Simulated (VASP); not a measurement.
# Sb2AsS2 (C2/m) in VASP: further runs, part 2 of 2

VASP 6.6.1.

## 3. Single point, r2SCAN+rVV10

This run uses another cell than the first one, of 24.54 Å³/atom.

Input file POSCAR:

```
Sb2AsS2
1.0
    5.4424808814     -1.9768406135     -0.0264302508
    5.4424808814      1.9768406135     -0.0264302508
   -5.1296683413      0.0000000000     11.4298908196
Sb As S
4 2 4
Direct
    0.2804674628      0.2804674628      0.3302291140
    0.7195325372      0.7195325372      0.6697708860
    0.9100997991      0.9100997991      0.1008078841
    0.0899002009      0.0899002009      0.8991921159
    0.1166144328      0.1166144328      0.5115526156
    0.8833855672      0.8833855672      0.4884473844
    0.6754833656      0.6754833656      0.0752787053
    0.3245166344      0.3245166344      0.9247212947
    0.5330643666      0.5330643666      0.7372064658
    0.4669356334      0.4669356334      0.2627935342
```

Input file INCAR.step1:

```
SYSTEM = Sb2AsS2
PREC = Accurate
ENCUT = 550
ISMEAR = -1
SIGMA = 0.03
LREAL = .FALSE.
LASPH = .TRUE.
NELM = 120
NBANDS = 38
GGA = PE
ALGO = Normal
EDIFF = 1E-5
LWAVE = .TRUE.
LCHARG = .FALSE.
GGA_COMPAT = .FALSE.
```

Input file INCAR.step2:

```
SYSTEM = Sb2AsS2
PREC = Accurate
ENCUT = 550
EDIFF = 1E-6
ISMEAR = -1
SIGMA = 0.03
LREAL = .FALSE.
LASPH = .TRUE.
NELM = 120
ALGO = Normal
ISIF = 2
LWAVE = .FALSE.
LCHARG = .FALSE.
METAGGA = R2SCAN
LMIXTAU = .TRUE.
LUSE_VDW = .TRUE.
IVDW_NL = 2
BPARAM = 11.95
CPARAM = 0.0093
NBANDS = 38
ISTART = 1
GGA_COMPAT = .FALSE.
```

Input file KPOINTS:

```
Automatic mesh
0
G
  6 6 2
  0 0 0
```

Potentials or basis: VASP PAW PBE potentials, release 64 (Sb, As, S).

On the command line:

```
$ cat potpaw_PBE.64/Sb/POTCAR potpaw_PBE.64/As/POTCAR potpaw_PBE.64/S/POTCAR > POTCAR
$ cp INCAR.step1 INCAR
$ mpirun -np 1 vasp_std > vasp.out
$ cp INCAR.step2 INCAR
$ mpirun -np 1 vasp_std > vasp.out
```

OUTCAR:

```text
SYSTEM = Sb2AsS2
   PREC = Accurate
   ENCUT = 550
   EDIFF = 1E-6
   ISMEAR = -1
   LREAL = .FALSE.
   LASPH = .TRUE.
   NELM = 120
   ISIF = 2
   METAGGA = R2SCAN
   IVDW_NL = 2
   BPARAM = 11.95
   ISTART = 1

 ion  position               nearest neighbor table
   1  0.280  0.280  0.330-  10 2.50   6 2.69   6 2.69
   2  0.720  0.720  0.670-   9 2.50   5 2.69   5 2.69
   3  0.910  0.910  0.101-   7 2.44  10 2.71  10 2.71   8 2.82   8 2.82   4 3.78
   4  0.090  0.090  0.899-   8 2.44   9 2.71   9 2.71   7 2.82   7 2.82   3 3.78
   5  0.117  0.117  0.512-   6 2.43   2 2.69   2 2.69
   6  0.883  0.883  0.488-   5 2.43   1 2.69   1 2.69
   7  0.675  0.675  0.075-   3 2.44   4 2.82   4 2.82
[... 1210 lines left out ...]

 VOLUME and BASIS-vectors are now :
 -----------------------------------------------------------------------------
  energy-cutoff  :      550.00
  volume of cell :      245.41
      direct lattice vectors                 reciprocal lattice vectors
     5.442480881 -1.976840614 -0.026430251     0.092070533 -0.252928838  0.041320718
     5.442480881  1.976840614 -0.026430251     0.092070533  0.252928838  0.041320718
    -5.129668341  0.000000000 11.429890820     0.000425804  0.000000000  0.087680998

 POSITION                                       TOTAL-FORCE (eV/Angst)
 -----------------------------------------------------------------------------------
      1.35891      0.00000      3.75966        -0.037602      0.000000     -0.059821
      4.39638      0.00000      7.61737         0.037602      0.000000      0.059821
      9.38929      0.00000      1.10411         0.041477      0.000000      0.003208
     -3.63400      0.00000     10.27292        -0.041477      0.000000     -0.003208
     -1.35475      0.00000      5.84083         0.024347      0.000000     -0.048968
      7.11005      0.00000      5.53620        -0.024347      0.000000      0.048968
      6.96646      0.00000      0.82472        -0.046475      0.000000     -0.012071
     -1.21116      0.00000     10.55231         0.046475      0.000000      0.012071
      2.02076      0.00000      8.39801        -0.020437      0.000000     -0.001759
      3.73453      0.00000      2.97902         0.020437      0.000000      0.001759
 -----------------------------------------------------------------------------------
    total drift:                                0.000000      0.000000     -0.000000

  FREE ENERGIE OF THE ION-ELECTRON SYSTEM (eV)
  ---------------------------------------------------
  free  energy   TOTEN  =      -165.0177247270 eV

  energy  without entropy=     -165.0176722600  energy(sigma->0) =     -165.01769849
```

OSZICAR.step1:

```text
N       E                     dE             d eps       ncg     rms          rms(c)
DAV:   1     0.316698965441E+03    0.31670E+03   -0.21080E+04  1976   0.124E+03
DAV:   2    -0.108900737808E+02   -0.32759E+03   -0.31469E+03  2442   0.201E+02
DAV:   3    -0.444659003836E+02   -0.33576E+02   -0.33008E+02  2392   0.717E+01
DAV:   4    -0.453533075479E+02   -0.88741E+00   -0.88126E+00  2470   0.127E+01
DAV:   5    -0.453736902229E+02   -0.20383E-01   -0.20361E-01  2490   0.200E+00    0.130E+01
DAV:   6    -0.439420248295E+02    0.14317E+01   -0.28966E+00  2198   0.649E+00    0.920E+00
DAV:   7    -0.439608210645E+02   -0.18796E-01   -0.98467E-01  2332   0.343E+00    0.305E+00
DAV:   8    -0.439457928407E+02    0.15028E-01   -0.68057E-02  2378   0.117E+00    0.110E+00
DAV:   9    -0.439472797708E+02   -0.14869E-02   -0.13805E-02  2408   0.543E-01    0.236E-01
DAV:  10    -0.439472857993E+02   -0.60286E-05   -0.65035E-04  2444   0.119E-01    0.100E-01
DAV:  11    -0.439473850092E+02   -0.99210E-04   -0.25291E-04  2374   0.729E-02    0.415E-02
DAV:  12    -0.439473834278E+02    0.15814E-05   -0.21408E-05  1644   0.242E-02
   1 F= -.43947383E+02 E0= -.43947151E+02  d E =-.465644E-03
```

Run time: 31 min. Hardware: 1 thread of Oxide Virtual Turin-like, shared host; peak memory 1.4 GiB.

Results:

```
Free energy            : -165.0177 eV
Pressure               : 0.2 GPa
Largest force          : 0.071 eV/Å
Band gap on the k mesh : 0.32 eV (least direct gap 0.54 eV)
```

Forces on the atoms (eV/Å):
```
Sb  -0.038  0.000 -0.060
Sb   0.038  0.000  0.060
Sb   0.041  0.000  0.003
Sb  -0.041  0.000 -0.003
As   0.024  0.000 -0.049
As  -0.024  0.000  0.049
S   -0.046  0.000 -0.012
S    0.046  0.000  0.012
S   -0.020  0.000 -0.002
S    0.020  0.000  0.002
```

Stress tensor (GPa, compression positive):
```
0.27 0.00 0.01
0.00 0.13 0.00
0.01 0.00 0.15
```

Levels at points of the mesh, in eV from the valence-band top:
```
           k point  band 25  band 26  band 27  band 28  band 29  band 30
(0.00, 0.00, 0.00)    -1.77    -0.86    -0.61     0.97     1.39     2.04
(0.50, 0.00, 0.00)    -1.70    -1.49    -1.20     1.79     1.90     1.90
(0.50, 0.50, 0.00)    -0.94    -0.64     0.00     0.54     0.65     0.83
(0.00, 0.00, 0.50)    -1.66    -1.16    -0.62     1.53     1.59     1.86
(0.50, 0.00, 0.50)    -1.71    -1.47    -1.12     1.59     1.92     2.09
(0.50, 0.50, 0.50)    -1.36    -0.97    -0.47     0.32     1.37     1.42
```

Caveat: the PAW data sets were made with another functional, which shifts forces and pressure a little; spin-orbit coupling is left out, which moves the levels of the heavy elements.
